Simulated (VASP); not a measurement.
# H4CN (P1) in VASP: notebook

Runs on H4CN. Level: LDA. Tasks: single point.

Everything below comes from runs of VASP 6.6.1. Logs are shortened: lines on timing, memory, paths and dates and some standing lists are left out, and cuts for length are marked.

### Step 1. The cell of the first run

The typed cell holds 24 atoms: a = 5.042 Å, b = 5.188 Å, c = 7.272 Å, α = 90.00°, β = 110.87°, γ = 90.00°.

### Step 2. Single point, LDA

File INCAR:

```
PREC = Accurate ; ENCUT = 520
EDIFF = 1E-7 ; ISMEAR = -1
SIGMA = 0.002 ; LREAL = Auto
LASPH = True ; NELM = 100
ALGO = Normal ; ISIF = 2
LWAVE = False ; LCHARG = True
LELF = True ; LVHAR = True
NBANDS = 44
```

File KPOINTS:

```
Automatic mesh
0
Gamma
  2 2 1
```

File POSCAR:

```
H4CN
1.0
    5.0420210000      0.0000000000      0.0000000000
    0.0000000000      5.1883700000      0.0000000000
   -2.5906410000      0.0000000000      6.7948920000
H C N
16 4 4
Direct
    0.7949006821      0.8670931333      0.5194490214
    0.0557088189      0.3919920900      0.9404564488
    0.3050568863      0.2230951147      0.5948733254
    0.7186763581      0.7576560654     -0.1126434386
    0.9679412793      0.5757684976      0.6178317477
    0.0132159360      0.0306647367      0.8626185670
    0.0817420210      0.2938109657      0.3461865178
    0.9457673656      0.9097269470      0.0937910419
    0.4060255190      0.7679097674      0.4573729796
    0.5616792075      0.3927437712      0.9851223537
    0.6814001261      0.2383022028      0.4311032464
    0.4053856302      0.7777587181      0.1313045152
    0.4513295663      0.5727810468      0.6717693232
    0.4682476226      0.1211170368      0.8054432653
    0.4523834013      0.4564439313      0.2585177218
    0.6720092966      1.0042267610      0.2613580908
    0.5503694812      0.6011136446      0.5383897198
    0.4255257914      0.1415280714      0.9680654233
    0.4775613968      0.3695572983      0.4053338890
    0.5661937199      0.9187856687      0.0918925569
    0.8362280047      0.7209200577      0.6195683463
    0.1227916919      0.2009108834      0.9065780589
    0.2581249821      0.2232878534      0.4490284761
    0.7673433980      0.8008680954      0.0314059443
```

Potentials or basis: VASP PAW LDA potentials, release 64 (H, C, N).

Command:

```sh
$ cat potpaw_LDA.64/H/POTCAR potpaw_LDA.64/C/POTCAR potpaw_LDA.64/N/POTCAR > POTCAR
$ mpirun -np 1 vasp_std > vasp.out
```

OUTCAR:

```text
PREC = Accurate
   ENCUT = 520
   EDIFF = 1E-7
   ISMEAR = -1
   LREAL = Auto
   LASPH = True
   NELM = 100
   ISIF = 2

 ion  position               nearest neighbor table
   1  0.795  0.867  0.519-  21 1.02
   2  0.056  0.392  0.940-  22 1.10
   3  0.305  0.223  0.595-  23 1.00
   4  0.719  0.758  0.887-  24 1.01
   5  0.968  0.576  0.618-  21 1.01
   6  0.013  0.031  0.863-  22 1.03
[... 8 lines left out ...]
  15  0.452  0.456  0.259-  19 1.12
  16  0.672  0.004  0.261-  20 1.24
  17  0.550  0.601  0.538-   9 1.15  13 1.25  21 1.49  19 1.50
  18  0.426  0.142  0.968-  14 1.28  10 1.46  22 1.46  20 1.48
  19  0.478  0.370  0.405-  15 1.12  11 1.19  23 1.47  17 1.50
  20  0.566  0.919  0.092-  12 1.20  16 1.24  24 1.38  18 1.48
  21  0.836  0.721  0.620-   5 1.01   1 1.02  17 1.49
  22  0.123  0.201  0.907-   6 1.03   2 1.10  18 1.46
  23  0.258  0.223  0.449-   3 1.00   7 1.01  19 1.47
  24  0.767  0.801  0.031-   4 1.01   8 1.02  20 1.38

  LATTYP: Found a simple monoclinic cell.
 ALAT       =     5.0420210000
 B/A-ratio  =     1.0290258609
 C/A-ratio  =     1.4326715710
 COS(beta)  =    -0.3393589795

  Lattice vectors:

 A1 = (   5.0420210000,   0.0000000000,   0.0000000000)
 A2 = (   0.0000000000,  -5.1883700000,   0.0000000000)
 A3 = (  -2.4513800000,   0.0000000000,  -6.7948920000)

Analysis of symmetry for initial positions (statically):
=====================================================================
 Subroutine PRICEL returns:
 Original cell was already a primitive cell.

 Routine SETGRP: Setting up the symmetry group for a
 simple monoclinic supercell.

 Subroutine GETGRP returns: Found  1 space group operations
 (whereof  1 operations were pure point group operations)
 out of a pool of  4 trial point group operations.

The static configuration has the point symmetry C_1 .

Analysis of symmetry for dynamics (positions and initial velocities):
=====================================================================
 Subroutine PRICEL returns:
 Original cell was already a primitive cell.

 Routine SETGRP: Setting up the symmetry group for a
 simple monoclinic supercell.

 Subroutine GETGRP returns: Found  1 space group operations
 (whereof  1 operations were pure point group operations)
 out of a pool of  4 trial point group operations.

The dynamic configuration has the point symmetry C_1 .

 Subroutine INISYM returns: Found  1 space group operations
 (whereof  1 operations are pure point group operations),
 and found     1 'primitive' translations

----------------------------------------------------------------------------------------

                                     Primitive cell

  volume of cell :     177.7535

  direct lattice vectors                    reciprocal lattice vectors
     5.042021000  0.000000000  0.000000000     0.198333168  0.000000000  0.075617101
     0.000000000  5.188370000  0.000000000     0.000000000  0.192738760  0.000000000
    -2.590641000  0.000000000  6.794892000     0.000000000  0.000000000  0.147169374

  length of vectors
     5.042021000  5.188370000  7.271999593     0.212259256  0.192738760  0.147169374

  position of ions in fractional coordinates (direct lattice)
     0.794900682  0.867093133  0.519449021
     0.055708819  0.391992090  0.940456449
     0.305056886  0.223095115  0.594873325
     0.718676358  0.757656065  0.887356561
     0.967941279  0.575768498  0.617831748
     0.013215936  0.030664737  0.862618567
[... 16 lines left out ...]
     0.258124982  0.223287853  0.449028476
     0.767343398  0.800868095  0.031405944

  ion indices of the primitive-cell ions
   primitive index   ion index
                 1           1
                 2           2
                 3           3
                 4           4
                 5           5
                 6           6
[... 16 lines left out ...]
                23          23
                24          24

----------------------------------------------------------------------------------------

 KPOINTS: Automatic mesh

Automatic generation of k-mesh.
 Grid dimensions read from file:
 generate k-points for:    2    2    1

 Generating k-lattice:

  Cartesian coordinates                     Fractional coordinates (reciprocal lattice)
     0.099166584  0.000000000  0.037808551     0.500000000  0.000000000  0.000000000
     0.000000000  0.096369380  0.000000000     0.000000000  0.500000000  0.000000000
     0.000000000  0.000000000  0.147169374     0.000000000  0.000000000  1.000000000

  Length of vectors
     0.106129628  0.096369380  0.147169374

  Shift w.r.t. Gamma in fractional coordinates (k-lattice)
     0.000000000  0.000000000  0.000000000

 Subroutine IBZKPT returns following result:
 ===========================================

 Found      4 irreducible k-points:

 Following reciprocal coordinates:
            Coordinates               Weight
  0.000000  0.000000  0.000000      1.000000
  0.500000  0.000000 -0.000000      1.000000
  0.000000  0.500000  0.000000      1.000000
  0.500000  0.500000 -0.000000      1.000000
   k-points           NKPTS =      4   k-points in BZ     NKDIM =      4   number of bands    NBANDS=     44
   number of dos      NEDOS =    301   number of ions     NIONS =     24
   total plane-waves  NPLWV =  86400
   dimension x,y,z NGX =    40 NGY =   40 NGZ =   54
   dimension x,y,z NGXF=    80 NGYF=   80 NGZF=  108
   ions per type =              16   4   4
   NGX,Y,Z   is equivalent  to a cutoff of  13.19, 12.82, 12.34 a.u.
   NGXF,Y,Z  is equivalent  to a cutoff of  26.38, 25.63, 24.69 a.u.
 SYSTEM =  unknown system
   PREC   = accura    normal or accurate (medium, high low for compatibility)
   ISTART =      0    job   : 0-new  1-cont  2-samecut
   ICHARG =      2    charge: 1-file 2-atom 10-const
   ISPIN  =      1    spin polarized calculation?
   LNONCOLLINEAR =      F non collinear calculations
   LSORBIT =      F    spin-orbit coupling
   LASPH  =      T    aspherical Exc in radial PAW
   ENCUT  =  520.0 eV  38.22 Ry    6.18 a.u.   9.37  9.65 13.52*2*pi/ulx,y,z
   NELM   =    100;   NELMIN=  2; NELMDL= -5     # of ELM steps
   EDIFF  = 0.1E-06   stopping-criterion for ELM
   LREAL  =      T    real-space projection
   EDIFFG = 0.1E-05   stopping-criterion for IOM
   NSW    =      0    number of steps for IOM
   IBRION =     -1    ionic relax: 0-MD 1-quasi-New 2-CG
   NFREE  =      0    steps in history (QN), initial steepest desc. (CG)
   ISIF   =      2    stress and relaxation
   ISYM   =      2    0-nonsym 1-usesym 2-fastsym
   POTIM  = 0.5000    time-step for ionic-motion
   TEBEG  =    0.0;   TEEND  =   0.0 temperature during run
   PSTRESS=    0.0 pullay stress
   NELECT =      52.0000    total number of electrons
   NUPDOWN=      -1.0000    fix difference up-down
   EMIN   =  10.00;   EMAX   =-10.00  energy-range for DOS
   EFERMI =   0.00;   METHOD = LEGACY
   ISMEAR =    -1;   SIGMA  =   0.00  broadening in eV -4-tet -1-fermi 0-gaus
   EFERMI_NEDOS =   21; number of points for ismear=-14 and -15
   IALGO  =     38    algorithm
   IMIX   =      4    mixing-type and parameters
     AMIX     =   0.40;   BMIX     =  1.00
     AMIX_MAG =   1.60;   BMIX_MAG =  1.00
  volume/ion in A,a.u.               =       7.41        49.98
  Fermi-wavevector in a.u.,A,eV,Ry     =   1.086767  2.053692 16.069340  1.181063
  Thomas-Fermi vector in A             =   2.222912
   LORBIT       =      0    0 simple, 1 ext, 2 COOP (PROOUT), +10 PAW based schemes
   GGA     = CA    functional components
   LHFCALC =     F    Hartree Fock is set to
   AEXX    =    0.0000 exact exchange contribution
   IVDW    =     0    specifies the selected vdW correction
   LEPSILON=     F    determine dielectric tensor
   LRPA    =     F    only Hartree local field effects (RPA)
 non-spin polarized calculation
  energy-cutoff  :      520.00
  volume of cell :      177.75
 maximum number of plane-waves:      4819
 NGX is ok and might be reduce to    40
   NGX = 19   NGY = 19   NGZ = 27

 number of electron      52.0000001 magnetization

 Free energy of the ion-electron system (eV)
  ---------------------------------------------------
  ext. energy  EPLUGINS =         0.00000000
  ---------------------------------------------------
  free energy    TOTEN  =      -132.47579323 eV

  energy without entropy =     -132.47579323  energy(sigma->0) =     -132.47579323

 E-fermi :  -0.1412     XC(G=0):  -8.8257

 val. band max:       -0.2128947147   @ k =   0.0000   0.0000   0.0000
 cond. band min:       3.3960247030   @ k =   0.5000   0.0000  -0.0000
 fundamental gap:      3.6089194178
 Fermi energy:        -0.1412241939

 k-point     1 :       0.0000    0.0000    0.0000
  band No.  band energies     occupation
      1     -18.0955      2.00000
      2     -17.7786      2.00000
      3     -17.0455      2.00000
      4     -16.4189      2.00000
      5     -12.5030      2.00000
      6     -12.2545      2.00000
[... 30 lines left out ...]
     37       7.9683      0.00000
     38       8.3725      0.00000

 k-point     2 :       0.5000    0.0000   -0.0000
  band No.  band energies     occupation
      1     -17.9114      2.00000
      2     -17.7349      2.00000
      3     -17.1552      2.00000
      4     -16.5694      2.00000
      5     -12.5331      2.00000
      6     -12.1585      2.00000
[... 30 lines left out ...]
     37       7.7784      0.00000
     38       8.0309      0.00000

 k-point     3 :       0.0000    0.5000    0.0000
  band No.  band energies     occupation
      1     -17.9711      2.00000
      2     -17.7867      2.00000
      3     -17.1274      2.00000
      4     -16.4598      2.00000
      5     -12.4736      2.00000
      6     -12.3035      2.00000
[... 30 lines left out ...]
     37       8.0579      0.00000
     38       8.1329      0.00000

 k-point     4 :       0.5000    0.5000   -0.0000
  band No.  band energies     occupation
      1     -17.8677      2.00000
      2     -17.7097      2.00000
      3     -17.1515      2.00000
      4     -16.5888      2.00000
      5     -12.6308      2.00000
      6     -12.3125      2.00000
[... 30 lines left out ...]
     37       7.8451      0.00000
     38       8.0629      0.00000
 [bands above 38 left out]

------------------------ aborting loop because EDIFF is reached ----------------------------------------

  FORCE on cell =-STRESS in cart. coord.  units (eV):
  Direction    XX          YY          ZZ          XY          YZ          ZX
  --------------------------------------------------------------------------------------
  -------------------------------------------------------------------------------------
  Total       -1.7685127    -11.6409102     -7.1906509     -1.7857901      0.7589043      3.2861949
  in kB      -15.9404516   -104.9250952    -64.8127781    -16.0961807      6.8403676     29.6200473
  external PRESSURE =     -61.8927750 kB  Pullay stress =       0.0000000 kB

 VOLUME and BASIS-vectors are now :
 -----------------------------------------------------------------------------
  energy-cutoff  :      520.00
  volume of cell :      177.75
      direct lattice vectors                 reciprocal lattice vectors
     5.042021000  0.000000000  0.000000000     0.198333168  0.000000000  0.075617101
     0.000000000  5.188370000  0.000000000     0.000000000  0.192738760  0.000000000
    -2.590641000  0.000000000  6.794892000     0.000000000  0.000000000  0.147169374

 POSITION                                       TOTAL-FORCE (eV/Angst)
 -----------------------------------------------------------------------------------
      2.66220      4.49880      3.52960         1.644421      0.222422      0.078884
     -2.15550      2.03380      6.39030         0.546716     -2.903437     -0.494046
     -0.00300      1.15750      4.04210        -0.954154      0.230761      0.945900
      1.32476      3.93100      6.02949         0.149608      0.322565     -0.776417
      3.27980      2.98730      4.19810         1.360469     -0.051904     -0.182906
     -2.16810      0.15910      5.86140        -0.878978      0.814833     -0.239219
[... 16 lines left out ...]
      0.13820      1.15850      3.05110         2.553549      0.029825     -3.275777
      3.78760      4.15520      0.21340         0.818118     -0.831265      1.847141
 -----------------------------------------------------------------------------------
    total drift:                               -0.000916      0.002681      0.005450

  FREE ENERGIE OF THE ION-ELECTRON SYSTEM (eV)
  ---------------------------------------------------
  free  energy   TOTEN  =      -132.4757932341 eV

  energy  without entropy=     -132.4757932341  energy(sigma->0) =     -132.47579323
```

It took 1.8 min on 1 thread of Intel Xeon 8259CL, shared host; peak memory 0.2 GiB.

Results:

```yaml
Free_energy: -132.4758 eV
Pressure: -6.2 GPa
Largest_force: 7.051 eV/Å
Band_gap_on_the_k_mesh: 3.61 eV (least direct gap 3.73 eV)
```

Forces on the atoms (eV/Å):
```
H    1.644  0.222  0.079
H    0.547 -2.903 -0.494
H   -0.954  0.231  0.946
H    0.150  0.323 -0.776
H    1.360 -0.052 -0.183
H   -0.879  0.815 -0.239
H   -1.628  0.030  0.256
H    0.781 -0.278 -0.505
H    0.221 -0.791  0.440
H   -1.538 -3.553  0.658
H   -1.251  1.013  0.102
H    1.155  1.052 -1.134
H    1.820 -0.106 -1.608
H   -0.962 -0.478  2.351
H   -1.057 -1.022 -0.160
H    0.274 -1.028 -2.157
C   -2.653  2.039  2.356
C    1.360  5.082 -4.695
C    2.180 -0.919  1.728
C   -2.611  0.396  3.283
N   -2.488 -0.572 -0.440
N    1.158  1.298  1.621
N    2.554  0.030 -3.276
N    0.818 -0.831  1.847
```

Levels at points of the mesh, in eV from the valence-band top:
| k point | band 23 | band 24 | band 25 | band 26 | band 27 | band 28 | band 29 | band 30 |
| --- | --- | --- | --- | --- | --- | --- | --- | --- |
| (0.00, 0.00, 0.00) | -1.26 | -0.75 | -0.46 | 0.00 | 3.73 | 4.79 | 4.98 | 5.52 |
| (0.50, 0.00, 0.00) | -1.23 | -0.48 | -0.35 | -0.23 | 3.61 | 4.41 | 4.75 | 5.17 |
| (0.00, 0.50, 0.00) | -1.12 | -0.99 | -0.85 | -0.12 | 3.68 | 4.31 | 4.87 | 5.52 |
| (0.50, 0.50, 0.00) | -1.45 | -1.13 | -0.81 | -0.13 | 3.87 | 4.37 | 4.76 | 5.14 |

Caveat: the k points lie up to 0.92 Å⁻¹ apart, too coarse for converged energies, forces and pressures; forces of over 1 eV/Å act on the atoms, so gaps and moduli don't describe the material at rest.

(Continued in part 2 of 2.)
